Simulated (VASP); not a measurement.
# VCrO4 (Cmcm) in VASP: single point with LDA+U

Aim: the single point of VCrO4 with LDA+U.

Program: VASP 6.6.1. These are calculated values, not measurements. Logs are shortened: lines on timing, memory, paths and dates and some standing lists are left out, and cuts for length are marked.

### Step 1. The cell of the first run

Symmetry: Cmcm, No. 63, orthorhombic system. The conventional cell has a = 5.496 Å, b = 8.149 Å, c = 5.977 Å, α = 90.00°, β = 90.00°, γ = 90.00°. V (site symmetry m2m) has 4 O at 1.65 to 1.78 Å within 2.2 Å. Within 2.6 Å of Cr (site symmetry 2/m) lie 6 O at 1.93 to 1.97 Å. Within 2.2 Å of O (site symmetry m) lie 1 V at 1.65 Å and 1 Cr at 1.93 Å. Within 2.4 Å of O (site symmetry m) lie 1 V at 1.78 Å and 2 Cr at 1.97 Å.

### Step 2. Single point, LDA+U, collinear spin, ferromagnetic start

The input, INCAR:

```
SYSTEM = VCrO4
PREC     = Accurate       ! precision mode
ENCUT    = 520            ! plane-wave cutoff, eV
EDIFF    = 1E-6           ! SCF threshold, eV
ISMEAR   = 0              ! smearing method
SIGMA    = 0.02           ! smearing width, eV
LREAL    = .FALSE.        ! projectors in reciprocal space
LASPH    = .TRUE.         ! aspherical terms in the spheres
NELM     = 150            ! most SCF steps
ALGO     = Normal         ! electronic algorithm
ISIF     = 2              ! what is computed and relaxed
LWAVE    = .FALSE.        ! write WAVECAR
LCHARG   = .FALSE.        ! write CHGCAR
ISPIN    = 2              ! spin polarisation
MAGMOM   = 2 2 3 3 0 0 0 0 0 0 0 0 ! initial moments
LORBIT   = 11             ! projections on sites
LMAXMIX  = 4              ! l up to which the mixer works
LDAU     = .TRUE.         ! DFT+U
LDAUTYPE = 2            
LDAUL    = 2 2 -1         ! shell
LDAUU    = 3.25 3.7 0     ! U, eV
LDAUJ    = 0 0 0        
LDAUPRINT= 1            
GGA      = CA             ! functional
NBANDS   = 65             ! bands
```

The input, KPOINTS:

```
Automatic mesh
0
G
  4 4 4
  0 0 0
```

The input, POSCAR:

```
VCrO4
1.0
    2.7480444929     -4.0746794935      0.0000000000
    2.7480444929      4.0746794935      0.0000000000
    0.0000000000      0.0000000000      5.9772935906
V Cr O
2 2 8
Direct
    0.6428567974      0.3571432026      0.2500000000
    0.3571432026      0.6428567974      0.7500000000
    0.0000000000      0.0000000000      0.0000000000
    0.0000000000      0.0000000000      0.5000000000
    0.7637705938      0.2362294062      0.0289791720
    0.2362294062      0.7637705938      0.5289791720
    0.2362294062      0.7637705938      0.9710208280
    0.7637705938      0.2362294062      0.4710208280
    0.7869107946      0.7469852227      0.2500000000
    0.2130892054      0.2530147773      0.7500000000
    0.7469852227      0.7869107946      0.7500000000
    0.2530147773      0.2130892054      0.2500000000
```

Potentials or basis: VASP PAW LDA potentials, release 64 (V_sv, Cr_pv, O).

Launch:

```
$ cat potpaw_LDA.64/V_sv/POTCAR potpaw_LDA.64/Cr_pv/POTCAR potpaw_LDA.64/O/POTCAR > POTCAR
$ mpirun -np 1 vasp_std > vasp.out
```

OUTCAR:

```text
SYSTEM = VCrO4
   PREC = Accurate
   ENCUT = 520
   EDIFF = 1E-6
   ISMEAR = 0
   LREAL = .FALSE.
   LASPH = .TRUE.
   NELM = 150
   ISIF = 2
   ISPIN = 2
   LORBIT = 11
   GGA = CA

 ion  position               nearest neighbor table
   1  0.643  0.357  0.250-   5 1.65   8 1.65   9 1.78  12 1.78
   2  0.357  0.643  0.750-   6 1.65   7 1.65  10 1.78  11 1.78
   3  0.000  0.000  0.000-   5 1.93   7 1.93   9 1.97  10 1.97  11 1.97  12 1.97   4 2.99   4 2.99

   4  0.000  0.000  0.500-   6 1.93   8 1.93   9 1.97  10 1.97  11 1.97  12 1.97   3 2.99   3 2.99

   5  0.764  0.236  0.029-   1 1.65   3 1.93
   6  0.236  0.764  0.529-   2 1.65   4 1.93
   7  0.236  0.764  0.971-   2 1.65   3 1.93
   8  0.764  0.236  0.471-   1 1.65   4 1.93
   9  0.787  0.747  0.250-   1 1.78   3 1.97   4 1.97
  10  0.213  0.253  0.750-   2 1.78   3 1.97   4 1.97
  11  0.747  0.787  0.750-   2 1.78   3 1.97   4 1.97
  12  0.253  0.213  0.250-   1 1.78   3 1.97   4 1.97

  LATTYP: Found a base centered orthorhombic cell.
 ALAT       =     5.4960889858
 B/A-ratio  =     1.4827560121
 C/A-ratio  =     1.0875540054

  Lattice vectors:

 A1 = (   2.7480444929,  -4.0746794935,   0.0000000000)
 A2 = (   2.7480444929,   4.0746794935,   0.0000000000)
 A3 = (   0.0000000000,   0.0000000000,   5.9772935906)

Analysis of symmetry for initial positions (statically):
=====================================================================
 Subroutine PRICEL returns:
 Original cell was already a primitive cell.

 Routine SETGRP: Setting up the symmetry group for a
 base centered orthorhombic supercell.

 Subroutine GETGRP returns: Found  8 space group operations
 (whereof  4 operations were pure point group operations)
 out of a pool of  8 trial point group operations.

The static configuration has the point symmetry C_2h.
 The point group associated with its full space group is D_2h.

Analysis of symmetry for dynamics (positions and initial velocities):
=====================================================================
 Subroutine PRICEL returns:
 Original cell was already a primitive cell.

 Routine SETGRP: Setting up the symmetry group for a
 base centered orthorhombic supercell.

 Subroutine GETGRP returns: Found  8 space group operations
 (whereof  4 operations were pure point group operations)
 out of a pool of  8 trial point group operations.

The dynamic configuration has the point symmetry C_2h.
 The point group associated with its full space group is D_2h.

Analysis of structural, dynamic, and magnetic symmetry:
=====================================================================
 Subroutine PRICEL returns:
 Original cell was already a primitive cell.

 Routine SETGRP: Setting up the symmetry group for a
 base centered orthorhombic supercell.

 Subroutine GETGRP returns: Found  8 space group operations
 (whereof  4 operations were pure point group operations)
 out of a pool of  8 trial point group operations.

The overall configuration has the point symmetry C_2h.
 The point group associated with its full space group is D_2h.

 Subroutine INISYM returns: Found  8 space group operations
 (whereof  4 operations are pure point group operations),
 and found     1 'primitive' translations

----------------------------------------------------------------------------------------

                                     Primitive cell

  volume of cell :     133.8603

  direct lattice vectors                    reciprocal lattice vectors
     2.748044493 -4.074679493  0.000000000     0.181947564 -0.122709038  0.000000000
[... 131 lines left out ...]
   GGA     = CA    functional components
   LHFCALC =     F    Hartree Fock is set to
   AEXX    =    0.0000 exact exchange contribution
   IVDW    =     0    specifies the selected vdW correction
   LEPSILON=     F    determine dielectric tensor
   LRPA    =     F    only Hartree local field effects (RPA)
 spin polarized calculation
 Gauss-broadening in eV      SIGMA  =   0.02
  energy-cutoff  :      520.00
  volume of cell :      133.86
 maximum number of plane-waves:      3648
 NGX is ok and might be reduce to    40
   NGX = 19   NGY = 19   NGZ = 23

 number of electron      98.0000000 magnetization      10.0000000

atom =   1  type =  1  l = 2

 onsite density matrix

spin component  1
[... 116 lines left out ...]
  o =  0.0484  v =  0.0000  0.0000  0.0000  0.0000  0.0000  0.0000 -0.2326  0.8355  0.0000 -0.4978      0.0000  0.0000  0.0000  0.0000  0.0000  0.0000  0.0000  0.0000  0.0000  0.0000
  o =  0.0569  v =  0.0000  0.0000  0.0000  0.0000  0.0000 -0.9893  0.0000  0.0000  0.1457  0.0000      0.0000  0.0000  0.0000  0.0000  0.0000  0.0000  0.0000  0.0000  0.0000  0.0000
  o =  0.0629  v =  0.0000  0.0000  0.0000  0.0000  0.0000  0.0000 -0.9477 -0.0798  0.0000  0.3089      0.0000  0.0000  0.0000  0.0000  0.0000  0.0000  0.0000  0.0000  0.0000  0.0000
  o =  0.2209  v =  0.0000  0.0000  0.0000  0.0000  0.0000 -0.1457  0.0000  0.0000 -0.9893  0.0000      0.0000  0.0000  0.0000  0.0000  0.0000  0.0000  0.0000  0.0000  0.0000  0.0000
  o =  0.2321  v =  0.0000  0.0000  0.0000  0.0000  0.0000  0.0000 -0.2184 -0.5436  0.0000 -0.8104      0.0000  0.0000  0.0000  0.0000  0.0000  0.0000  0.0000  0.0000  0.0000  0.0000
  o =  0.3037  v = -0.1380  0.0000  0.0000 -0.9904  0.0000  0.0000  0.0000  0.0000  0.0000  0.0000      0.0000  0.0000  0.0000  0.0000  0.0000  0.0000  0.0000  0.0000  0.0000  0.0000
  o =  0.3205  v =  0.0000  0.2036  0.5221  0.0000  0.8282  0.0000  0.0000  0.0000  0.0000  0.0000      0.0000  0.0000  0.0000  0.0000  0.0000  0.0000  0.0000  0.0000  0.0000  0.0000
  o =  0.9317  v = -0.9904  0.0000  0.0000  0.1380  0.0000  0.0000  0.0000  0.0000  0.0000  0.0000      0.0000  0.0000  0.0000  0.0000  0.0000  0.0000  0.0000  0.0000  0.0000  0.0000
  o =  0.9367  v =  0.0000 -0.9316  0.3636  0.0000 -0.0002  0.0000  0.0000  0.0000  0.0000  0.0000      0.0000  0.0000  0.0000  0.0000  0.0000  0.0000  0.0000  0.0000  0.0000  0.0000
  o =  0.9431  v =  0.0000  0.3012  0.7715  0.0000 -0.5604  0.0000  0.0000  0.0000  0.0000  0.0000      0.0000  0.0000  0.0000  0.0000  0.0000  0.0000  0.0000  0.0000  0.0000  0.0000

 number of electron      97.9999981 magnetization       5.9997597

 Free energy of the ion-electron system (eV)
  ---------------------------------------------------
  ext. energy  EPLUGINS =         0.00000000
  ---------------------------------------------------
  free energy    TOTEN  =      -100.78695466 eV

  energy without entropy =     -100.78695466  energy(sigma->0) =     -100.78695466

 E-fermi :   3.6220     XC(G=0): -11.4439

 val. band max:        3.4900185727   @ k =   0.5000   0.5000   0.0000
 cond. band min:       5.2616732781   @ k =   0.0000   0.0000   0.0000
 fundamental gap:      1.7716547054
 Fermi energy:         3.6220058657

 spin component 1

 k-point     1 :       0.0000    0.0000    0.0000
  band No.  band energies     occupation
      1     -60.9022      1.00000
      2     -60.9017      1.00000
      3     -40.0758      1.00000
      4     -39.9624      1.00000
      5     -39.9576      1.00000
      6     -39.9479      1.00000
[... 1333 lines left out ...]
     60       6.9243      0.00000
     61       7.3935      0.00000
 Fermi energy:         3.6220058657

 spin component 2

 k-point     1 :       0.0000    0.0000    0.0000
  band No.  band energies     occupation
      1     -60.7615      1.00000
      2     -60.7609      1.00000
      3     -37.4183      1.00000
      4     -37.2775      1.00000
      5     -37.2709      1.00000
      6     -37.2512      1.00000
[... 1333 lines left out ...]
     60       8.1067      0.00000
     61       8.3339      0.00000
 [bands above 61 left out]

------------------------ aborting loop because EDIFF is reached ----------------------------------------

  FORCE on cell =-STRESS in cart. coord.  units (eV):
  Direction    XX          YY          ZZ          XY          YZ          ZX
  --------------------------------------------------------------------------------------
  -------------------------------------------------------------------------------------
  Total        3.0846516      3.7461610      4.1900818      0.0000000      0.0000000      0.0000000
  in kB       36.9202726     44.8378963     50.1511948      0.0000000      0.0000000      0.0000000
  external PRESSURE =      43.9697879 kB  Pullay stress =       0.0000000 kB

 VOLUME and BASIS-vectors are now :
 -----------------------------------------------------------------------------
  energy-cutoff  :      520.00
  volume of cell :      133.86
      direct lattice vectors                 reciprocal lattice vectors
     2.748044493 -4.074679493  0.000000000     0.181947564 -0.122709038  0.000000000
     2.748044493  4.074679493  0.000000000     0.181947564  0.122709038  0.000000000
     0.000000000  0.000000000  5.977293591     0.000000000  0.000000000  0.167299796

 POSITION                                       TOTAL-FORCE (eV/Angst)
 -----------------------------------------------------------------------------------
      2.74804     -1.16419      1.49432        -0.000000      0.491252      0.000000
      2.74804      1.16419      4.48297        -0.000000     -0.491252      0.000000
      0.00000      0.00000      0.00000        -0.000000     -0.000000      0.000000
      0.00000      0.00000      2.98865        -0.000000     -0.000000      0.000000
      2.74804     -2.14956      0.17322        -0.000000     -0.285712     -0.554613
      2.74804      2.14956      3.16186        -0.000000      0.285712     -0.554613
      2.74804      2.14956      5.80408        -0.000000      0.285712      0.554613
      2.74804     -2.14956      2.81543        -0.000000     -0.285712      0.554613
      4.21521     -0.16268      1.49432         0.149741      0.165486     -0.000000
      1.28087      0.16268      4.48297        -0.149741     -0.165486      0.000000
      4.21521      0.16268      4.48297         0.149741     -0.165486      0.000000
      1.28087     -0.16268      1.49432        -0.149741      0.165486     -0.000000
 -----------------------------------------------------------------------------------
    total drift:                                0.000000      0.000000     -0.000000

  FREE ENERGIE OF THE ION-ELECTRON SYSTEM (eV)
  ---------------------------------------------------
  free  energy   TOTEN  =      -100.7869546560 eV

  energy  without entropy=     -100.7869546560  energy(sigma->0) =     -100.78695466

 total charge

# of ion       s       p       d       tot
------------------------------------------
    1        2.427   6.464   3.275  12.167
    2        2.427   6.464   3.275  12.167
    3        0.305   6.375   4.024  10.704
    4        0.305   6.375   4.024  10.704
    5        1.580   3.443   0.000   5.023
    6        1.580   3.443   0.000   5.023
    7        1.580   3.443   0.000   5.023
    8        1.580   3.443   0.000   5.023
    9        1.556   3.494   0.000   5.049
   10        1.556   3.494   0.000   5.049
   11        1.556   3.494   0.000   5.049
   12        1.556   3.494   0.000   5.049
--------------------------------------------------
tot         18.006  53.427  14.599  86.031

 magnetization (x)

# of ion       s       p       d       tot
------------------------------------------
    1        0.004   0.003   0.147   0.153
    2        0.004   0.003   0.147   0.153
    3        0.022   0.022   2.809   2.852
    4        0.022   0.022   2.809   2.852
    5       -0.002  -0.032   0.000  -0.034
    6       -0.002  -0.032   0.000  -0.034
    7       -0.002  -0.032   0.000  -0.034
    8       -0.002  -0.032   0.000  -0.034
    9       -0.003  -0.015   0.000  -0.018
   10       -0.003  -0.015   0.000  -0.018
   11       -0.003  -0.015   0.000  -0.018
   12       -0.003  -0.015   0.000  -0.018
--------------------------------------------------
tot          0.031  -0.141   5.911   5.801
```

Run time: 8.4 min. Hardware: 1 thread of Intel Xeon Platinum 8259CL at 2.50GHz (Skylake/Cascade Lake), shared host; peak memory 0.38 GiB.

Results:

| Quantity | Value |
| --- | --- |
| Free energy | -100.7870 eV |
| Pressure | 4.4 GPa |
| Largest force | 0.624 eV/Å |
| Band gap on the k mesh | 1.77 eV (least direct gap 1.99 eV) |
| Net moment | 6.00 μB per cell |
| Site moments | V +0.15; Cr +2.85; O -0.03, -0.02 (each value once) μB |
| Valence electrons inside the program's atomic spheres | V 12.17; Cr 10.70; O 5.02, 5.05 (each value once) |

Forces on the atoms (eV/Å):
```
V    0.000  0.491  0.000
V    0.000 -0.491  0.000
Cr   0.000  0.000  0.000
Cr   0.000  0.000  0.000
O    0.000 -0.286 -0.555
O    0.000  0.286 -0.555
O    0.000  0.286  0.555
O    0.000 -0.286  0.555
O    0.150  0.165  0.000
O   -0.150 -0.165  0.000
O    0.150 -0.165  0.000
O   -0.150  0.165  0.000
```

Levels at points of the mesh, in eV from the valence-band top:
Spin up:
```tsv
k point	band 49	band 50	band 51	band 52	band 53	band 54	band 55	band 56
(0.00, 0.00, 0.00)	-1.17	-1.14	-1.05	-0.26	1.77	2.25	2.63	2.67
(0.50, 0.00, 0.00)	-1.08	-1.01	-0.59	-0.01	1.98	2.64	2.93	3.04
(0.50, 0.50, 0.00)	-1.17	-1.06	-0.65	0.00	2.36	2.45	2.70	2.71
(0.00, 0.00, 0.50)	-0.94	-0.94	-0.69	-0.69	2.27	2.27	2.38	2.38
(0.50, 0.00, 0.50)	-0.89	-0.89	-0.38	-0.38	2.35	2.35	2.67	2.67
(0.50, 0.50, 0.50)	-0.71	-0.71	-0.48	-0.48	2.42	2.42	2.69	2.69
```
Spin down:
```
           k point  band 42  band 43  band 44  band 45  band 46  band 47  band 48  band 49  band 50  band 51
(0.00, 0.00, 0.00)    -2.08    -2.02    -1.80    -1.33    -1.12     2.06     2.57     2.60     2.86     3.13
(0.50, 0.00, 0.00)    -2.15    -1.98    -1.74    -1.60    -1.43     2.44     2.68     2.80     3.14     3.23
(0.50, 0.50, 0.00)    -1.99    -1.86    -1.59    -1.58    -1.21     2.01     2.47     2.97     3.10     3.12
(0.00, 0.00, 0.50)    -1.99    -1.84    -1.84    -1.25    -1.25     2.39     2.39     2.84     2.84     3.22
(0.50, 0.00, 0.50)    -2.27    -2.00    -2.00    -1.68    -1.68     2.66     2.66     3.05     3.05     3.17
(0.50, 0.50, 0.50)    -1.87    -1.86    -1.86    -1.41    -1.41     2.45     2.45     2.94     2.94     3.32
```

Eigenvalues of the final occupation matrices:
```tsv
site	spin	trace	eigenvalues
site 1 d	1	1.74	0.26 0.28 0.35 0.39 0.46
site 1 d	2	1.59	0.23 0.23 0.32 0.36 0.44
site 2 d	1	1.74	0.26 0.28 0.35 0.39 0.46
site 2 d	2	1.59	0.23 0.23 0.32 0.36 0.44
site 3 d	1	3.44	0.30 0.32 0.93 0.94 0.94
site 3 d	2	0.62	0.05 0.06 0.06 0.22 0.23
site 4 d	1	3.44	0.30 0.32 0.93 0.94 0.94
site 4 d	2	0.62	0.05 0.06 0.06 0.22 0.23
```

Caveat: the cell stands under pressure; the run started ferromagnetic, and an antiferromagnetic order may lie lower in energy. The state reached can hang on the start; a lower one may exist.
